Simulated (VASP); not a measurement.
# Ca3PbO (P4/mmm) in VASP: further runs

Ca3PbO is run at these levels: PBEsol; tasks: single point.

All numbers are computed with VASP 6.6.1; they aren't measurements. Logs are shortened: lines on timing, memory, paths and dates and some standing lists are left out, and cuts for length are marked.

### 1 The cell of the first run

Symmetry: P4/mmm, No. 123, tetragonal system. Conventional cell: a = 4.847 Å, b = 4.847 Å, c = 4.992 Å, α = 90.00°, β = 90.00°, γ = 90.00°. Within 3.2 Å of Ca (site symmetry mmm) lie 2 O at 2.42 Å. Within 3.5 Å of Ca (site symmetry 4/mmm) lie 2 O at 2.50 Å and 4 Pb at 3.43 Å and 8 Ca at 3.48 Å. Pb (site symmetry 4/mmm) has 12 Ca at 3.43 to 3.48 Å and 8 O at 4.24 Å within 4.5 Å. Within 3.2 Å of O (site symmetry 4/mmm) lie 6 Ca at 2.42 to 2.50 Å.

### 2 Single point, PBEsol (strain +0.000 along x and y, +0.030 along z)

The input, INCAR:

```
SYSTEM = Ca3PbO
PREC = Accurate
ENCUT = 520
EDIFF = 1E-6
ISMEAR = 0
SIGMA = 0.15
LREAL = .FALSE.
LASPH = .TRUE.
NELM = 100
ALGO = Normal
ISIF = 2
LWAVE = .FALSE.
LCHARG = .FALSE.
GGA = PS
NBANDS = 33
```

The input, KPOINTS:

```
regular mesh
0
G
  10 10 10
  0 0 0
```

The input, POSCAR:

```
Ca3PbO
1.0
    4.8470000000      0.0000000000      0.0000000000
    0.0000000000      4.8470000000      0.0000000000
    0.0000000000      0.0000000000      4.9924100000
Ca Pb O
3 1 1
Direct
    0.0000000000      0.5000000000      0.5000000000
    0.5000000000      0.0000000000      0.5000000000
    0.5000000000      0.5000000000      0.0000000000
    0.0000000000      0.0000000000      0.0000000000
    0.5000000000      0.5000000000      0.5000000000
```

Potentials or basis: VASP PAW PBE potentials, release 64 (Ca_sv, Pb_d, O).

On the command line:

```
cat potpaw_PBE.64/Ca_sv/POTCAR potpaw_PBE.64/Pb_d/POTCAR potpaw_PBE.64/O/POTCAR > POTCAR
mpirun -np 1 vasp_std > vasp.out
```

OUTCAR:

```text
SYSTEM = Ca3PbO
   PREC = Accurate
   ENCUT = 520
   EDIFF = 1E-6
   ISMEAR = 0
   LREAL = .FALSE.
   LASPH = .TRUE.
   NELM = 100
   ISIF = 2
   GGA = PS

 ion  position               nearest neighbor table
   1  0.000  0.500  0.500-   5 2.42   5 2.42   4 3.48   4 3.48   4 3.48   4 3.48
   2  0.500  0.000  0.500-   5 2.42   5 2.42   4 3.48   4 3.48   4 3.48   4 3.48
   3  0.500  0.500  0.000-   5 2.50   5 2.50   4 3.43   4 3.43   4 3.43   4 3.43
   4  0.000  0.000  0.000-   3 3.43   3 3.43   3 3.43   3 3.43   2 3.48   1 3.48   2 3.48   1 3.48
                             2 3.48   1 3.48   2 3.48   1 3.48
   5  0.500  0.500  0.500-   1 2.42   2 2.42   2 2.42   1 2.42   3 2.50   3 2.50

  LATTYP: Found a simple tetragonal cell.
 ALAT       =     4.8470000000
 C/A-ratio  =     1.0300000000

  Lattice vectors:

 A1 = (   4.8470000000,   0.0000000000,   0.0000000000)
 A2 = (   0.0000000000,   4.8470000000,   0.0000000000)
 A3 = (   0.0000000000,   0.0000000000,   4.9924100000)

Analysis of symmetry for initial positions (statically):
=====================================================================
 Subroutine PRICEL returns:
 Original cell was already a primitive cell.

 Routine SETGRP: Setting up the symmetry group for a
 simple tetragonal supercell.

 Subroutine GETGRP returns: Found 16 space group operations
 (whereof 16 operations were pure point group operations)
 out of a pool of 16 trial point group operations.

The static configuration has the point symmetry D_4h.

Analysis of symmetry for dynamics (positions and initial velocities):
=====================================================================
 Subroutine PRICEL returns:
 Original cell was already a primitive cell.

 Routine SETGRP: Setting up the symmetry group for a
 simple tetragonal supercell.

 Subroutine GETGRP returns: Found 16 space group operations
 (whereof 16 operations were pure point group operations)
 out of a pool of 16 trial point group operations.

The dynamic configuration has the point symmetry D_4h.

 Subroutine INISYM returns: Found 16 space group operations
 (whereof 16 operations are pure point group operations),
 and found     1 'primitive' translations

----------------------------------------------------------------------------------------

                                     Primitive cell

  volume of cell :     117.2887

  direct lattice vectors                    reciprocal lattice vectors
[... 88 lines left out ...]
   LNONCOLLINEAR =      F non collinear calculations
   LSORBIT =      F    spin-orbit coupling
   LASPH  =      T    aspherical Exc in radial PAW
   ENCUT  =  520.0 eV  38.22 Ry    6.18 a.u.   9.01  9.01  9.28*2*pi/ulx,y,z
   NELM   =    100;   NELMIN=  2; NELMDL= -5     # of ELM steps
   EDIFF  = 0.1E-05   stopping-criterion for ELM
   LREAL  =      F    real-space projection
[... 7 lines left out ...]
   TEBEG  =    0.0;   TEEND  =   0.0 temperature during run
   PSTRESS=    0.0 pullay stress
   NELECT =      50.0000    total number of electrons
   NUPDOWN=      -1.0000    fix difference up-down
   EMIN   =  10.00;   EMAX   =-10.00  energy-range for DOS
   EFERMI =   0.00;   METHOD = LEGACY
   ISMEAR =     0;   SIGMA  =   0.15  broadening in eV -4-tet -1-fermi 0-gaus
   EFERMI_NEDOS =   21; number of points for ismear=-14 and -15
   IALGO  =     38    algorithm
   IMIX   =      4    mixing-type and parameters
     AMIX     =   0.40;   BMIX     =  1.00
     AMIX_MAG =   1.60;   BMIX_MAG =  1.00
  volume/ion in A,a.u.               =      23.46       158.30
  Fermi-wavevector in a.u.,A,eV,Ry     =   1.232100  2.328332 20.654613  1.518071
  Thomas-Fermi vector in A             =   2.366884
   LORBIT       =      0    0 simple, 1 ext, 2 COOP (PROOUT), +10 PAW based schemes
   GGA     = PS    functional components
   LHFCALC =     F    Hartree Fock is set to
   AEXX    =    0.0000 exact exchange contribution
   IVDW    =     0    specifies the selected vdW correction
   LEPSILON=     F    determine dielectric tensor
   LRPA    =     F    only Hartree local field effects (RPA)
 non-spin polarized calculation
 Gauss-broadening in eV      SIGMA  =   0.15
  energy-cutoff  :      520.00
  volume of cell :      117.29
 maximum number of plane-waves:      3192
   NGX = 19   NGY = 19   NGZ = 19

 number of electron      49.9999999 magnetization

 Free energy of the ion-electron system (eV)
  ---------------------------------------------------
  ext. energy  EPLUGINS =         0.00000000
  ---------------------------------------------------
  free energy    TOTEN  =       -23.67821633 eV

  energy without entropy =      -23.67653715  energy(sigma->0) =      -23.67737674

 E-fermi :   4.9408     XC(G=0):  -9.7412

 val. band max:        4.9298303007   @ k =   0.1000   0.0000   0.0000
 cond. band min:       4.9945178555   @ k =   0.0000   0.0000   0.0000
 fundamental gap:      0.0646875547
 Fermi energy:         4.9407538749

 k-point     1 :       0.0000    0.0000    0.0000
  band No.  band energies     occupation
      1     -36.4027      2.00000
      2     -36.3369      2.00000
      3     -36.3114      2.00000
      4     -17.6774      2.00000
      5     -17.6663      2.00000
      6     -17.6663      2.00000
[... 853 lines left out ...]
     32       8.2424      0.00000
     33       8.6531      0.00000

 [... further k-points ...]

------------------------ aborting loop because EDIFF is reached ----------------------------------------

  FORCE on cell =-STRESS in cart. coord.  units (eV):
  Direction    XX          YY          ZZ          XY          YZ          ZX
  --------------------------------------------------------------------------------------
  -------------------------------------------------------------------------------------
  Total       -1.5426404     -1.5426404     -2.9789918      0.0000000      0.0000000      0.0000000
  in kB      -21.0726428    -21.0726428    -40.6933652      0.0000000      0.0000000      0.0000000
  external PRESSURE =     -27.6128836 kB  Pullay stress =       0.0000000 kB

 VOLUME and BASIS-vectors are now :
 -----------------------------------------------------------------------------
  energy-cutoff  :      520.00
  volume of cell :      117.29
      direct lattice vectors                 reciprocal lattice vectors
     4.847000000  0.000000000  0.000000000     0.206313183  0.000000000  0.000000000
     0.000000000  4.847000000  0.000000000     0.000000000  0.206313183  0.000000000
     0.000000000  0.000000000  4.992410000     0.000000000  0.000000000  0.200304062

 POSITION                                       TOTAL-FORCE (eV/Angst)
 -----------------------------------------------------------------------------------
      0.00000      2.42350      2.49620         0.000000      0.000000      0.000000
      2.42350      0.00000      2.49620         0.000000      0.000000      0.000000
      2.42350      2.42350      0.00000         0.000000      0.000000      0.000000
      0.00000      0.00000      0.00000         0.000000      0.000000      0.000000
      2.42350      2.42350      2.49620         0.000000      0.000000      0.000000
 -----------------------------------------------------------------------------------
    total drift:                                0.000000      0.000000      0.000000

  FREE ENERGIE OF THE ION-ELECTRON SYSTEM (eV)
  ---------------------------------------------------
  free  energy   TOTEN  =       -23.6782163278 eV

  energy  without entropy=      -23.6765371546  energy(sigma->0) =      -23.67737674
```

OSZICAR:

```text
N       E                     dE             d eps       ncg     rms          rms(c)
DAV:   1     0.582509863445E+03    0.58251E+03   -0.24505E+04  8316   0.157E+03
DAV:   2     0.293251946169E+02   -0.55318E+03   -0.53617E+03  8667   0.467E+02
DAV:   3    -0.224738412892E+02   -0.51799E+02   -0.51164E+02 13420   0.136E+02
DAV:   4    -0.255131911099E+02   -0.30393E+01   -0.30128E+01 12727   0.293E+01
DAV:   5    -0.257351718298E+02   -0.22198E+00   -0.22183E+00 13598   0.666E+00    0.975E+00
DAV:   6    -0.237934834631E+02    0.19417E+01   -0.11940E+01 11893   0.154E+01    0.484E+00
DAV:   7    -0.237231931388E+02    0.70290E-01   -0.12678E+00 10998   0.548E+00    0.257E+00
DAV:   8    -0.236823375582E+02    0.40856E-01   -0.22790E-01 10391   0.308E+00    0.586E-01
DAV:   9    -0.236776260512E+02    0.47115E-02   -0.59428E-02 13406   0.102E+00    0.214E-01
DAV:  10    -0.236780885539E+02   -0.46250E-03   -0.82829E-03 11569   0.426E-01    0.601E-02
DAV:  11    -0.236783356312E+02   -0.24708E-03   -0.10889E-03 11876   0.167E-01    0.817E-02
DAV:  12    -0.236782123778E+02    0.12325E-03   -0.75986E-04 10599   0.985E-02    0.594E-03
DAV:  13    -0.236782158864E+02   -0.35086E-05   -0.41508E-05 11557   0.337E-02    0.158E-03
DAV:  14    -0.236782163278E+02   -0.44137E-06   -0.29790E-06  9863   0.731E-03
   1 F= -.23678216E+02 E0= -.23677377E+02  d E =-.167917E-02
```

stdout:

```text
POSCAR found type information on POSCAR CaPbO
 POSCAR found :  3 types and       5 ions
 scaLAPACK will be used
 -----------------------------------------------------------------------------
|                                                                             |
|                                                                             |
|     You enforced a specific xc type in the INCAR file but a different       |
|     I HOPE YOU KNOW WHAT YOU ARE DOING!                                     |
|                                                                             |
 -----------------------------------------------------------------------------

 LDA part: xc-table for (Slater+PW92), standard interpolation
 POSCAR, INCAR and KPOINTS ok, starting setup
 FFT: planning ... GRIDC
 FFT: planning ... GRID_SOFT
 FFT: planning ... GRID
 WAVECAR not read
 entering main loop
```

It took 11 min on 1 thread of Intel Xeon 8259CL, shared host; peak memory 0.55 GiB.

What came out:

```
Free energy            : -23.6782 eV
Pressure               : -2.8 GPa
Band gap on the k mesh : zero (bands 25 and 26 overlap by 0.06 eV)
```

Stress tensor (GPa, compression positive):
```
-2.11  0.00  0.00
 0.00 -2.11  0.00
 0.00  0.00 -4.07
```

Caveat: the cell differs from its parent crystal (strain +0.000 along x and y, +0.030 along z); semilocal functionals underestimate gaps, and a narrow one can read as zero; the PAW data sets were made with another functional, which shifts forces and pressure a little; spin-orbit coupling is left out, which moves the levels of the heavy elements.

### 3 Single point, PBEsol (strain +0.015 along x and y, +0.000 along z)

The input, INCAR:

```
ALGO = Normal
EDIFF = 1E-6
ENCUT = 520
GGA = PS
ISIF = 2
ISMEAR = 0
LASPH = True
LCHARG = False
LREAL = False
LWAVE = False
NBANDS = 33
NELM = 100
PREC = Accurate
SIGMA = 0.15
```

The input, KPOINTS:

```
k-points
0
Gamma
  10 10 10
```

Changes to POSCAR since step 2:

```diff
@@ -2,5 +2,5 @@
 1.0
-    4.8470000000      0.0000000000      0.0000000000
-    0.0000000000      4.8470000000      0.0000000000
-    0.0000000000      0.0000000000      4.9924100000
+    4.9197050000      0.0000000000      0.0000000000
+    0.0000000000      4.9197050000      0.0000000000
+    0.0000000000      0.0000000000      4.8470000000
 Ca Pb O
```

Potentials or basis: VASP PAW PBE potentials, release 64 (Ca_sv, Pb_d, O).

On the command line:

```
cat potpaw_PBE.64/Ca_sv/POTCAR potpaw_PBE.64/Pb_d/POTCAR potpaw_PBE.64/O/POTCAR > POTCAR
mpirun -np 1 vasp_std > vasp.out
```

OUTCAR:

```text
EDIFF = 1E-6
   ENCUT = 520
   GGA = PS
   ISIF = 2
   ISMEAR = 0
   LASPH = True
   LREAL = False
   NELM = 100
   PREC = Accurate

 ion  position               nearest neighbor table
   1  0.000  0.500  0.500-   5 2.46   5 2.46   4 3.45   4 3.45   4 3.45   4 3.45
   2  0.500  0.000  0.500-   5 2.46   5 2.46   4 3.45   4 3.45   4 3.45   4 3.45
   3  0.500  0.500  0.000-   5 2.42   5 2.42   4 3.48   4 3.48   4 3.48   4 3.48
   4  0.000  0.000  0.000-   1 3.45   2 3.45   1 3.45   2 3.45   1 3.45   1 3.45   2 3.45   2 3.45
                             3 3.48   3 3.48   3 3.48   3 3.48
[... 1071 lines left out ...]
  -------------------------------------------------------------------------------------
  Total       -2.3088194     -2.3088194     -1.5624828      0.0000000      0.0000000      0.0000000
  in kB      -31.5318465    -31.5318465    -21.3390310      0.0000000      0.0000000      0.0000000
  external PRESSURE =     -28.1342413 kB  Pullay stress =       0.0000000 kB

 VOLUME and BASIS-vectors are now :
 -----------------------------------------------------------------------------
  energy-cutoff  :      520.00
  volume of cell :      117.31
      direct lattice vectors                 reciprocal lattice vectors
     4.919705000  0.000000000  0.000000000     0.203264220  0.000000000  0.000000000
     0.000000000  4.919705000  0.000000000     0.000000000  0.203264220  0.000000000
     0.000000000  0.000000000  4.847000000     0.000000000  0.000000000  0.206313183

 POSITION                                       TOTAL-FORCE (eV/Angst)
 -----------------------------------------------------------------------------------
      0.00000      2.45985      2.42350         0.000000      0.000000      0.000000
      2.45985      0.00000      2.42350         0.000000      0.000000      0.000000
      2.45985      2.45985      0.00000         0.000000      0.000000      0.000000
      0.00000      0.00000      0.00000         0.000000      0.000000      0.000000
      2.45985      2.45985      2.42350         0.000000      0.000000      0.000000
 -----------------------------------------------------------------------------------
    total drift:                               -0.000000      0.000000     -0.000000

  FREE ENERGIE OF THE ION-ELECTRON SYSTEM (eV)
  ---------------------------------------------------
  free  energy   TOTEN  =       -23.6883003923 eV

  energy  without entropy=      -23.6867979290  energy(sigma->0) =      -23.68754916
```

stdout:

```text
POSCAR found type information on POSCAR CaPbO
 POSCAR found :  3 types and       5 ions
 scaLAPACK will be used
 -----------------------------------------------------------------------------
|                                                                             |
|                                                                             |
|     You enforced a specific xc type in the INCAR file but a different       |
|     I HOPE YOU KNOW WHAT YOU ARE DOING!                                     |
|                                                                             |
 -----------------------------------------------------------------------------

 LDA part: xc-table for (Slater+PW92), standard interpolation
 POSCAR, INCAR and KPOINTS ok, starting setup
 FFT: planning ... GRIDC
 FFT: planning ... GRID_SOFT
 FFT: planning ... GRID
 WAVECAR not read
 entering main loop
```

It took 13 min on 1 thread of Intel Xeon 8259CL, shared host; peak memory 0.56 GiB.

Results:

```yaml
Free_energy: -23.6883 eV
Pressure: -2.8 GPa
Band_gap_on_the_k_mesh: zero (filled and empty bands touch)
```

Caveat: the cell differs from its parent crystal (strain +0.015 along x and y, +0.000 along z); semilocal functionals underestimate gaps, and a narrow one can read as zero; the PAW data sets were made with another functional, which shifts forces and pressure a little; spin-orbit coupling is left out, which moves the levels of the heavy elements.

(Part 1 of 2 ends here.)

The gap in the log of VASP goes by the Fermi energy; the results here count the filled bands.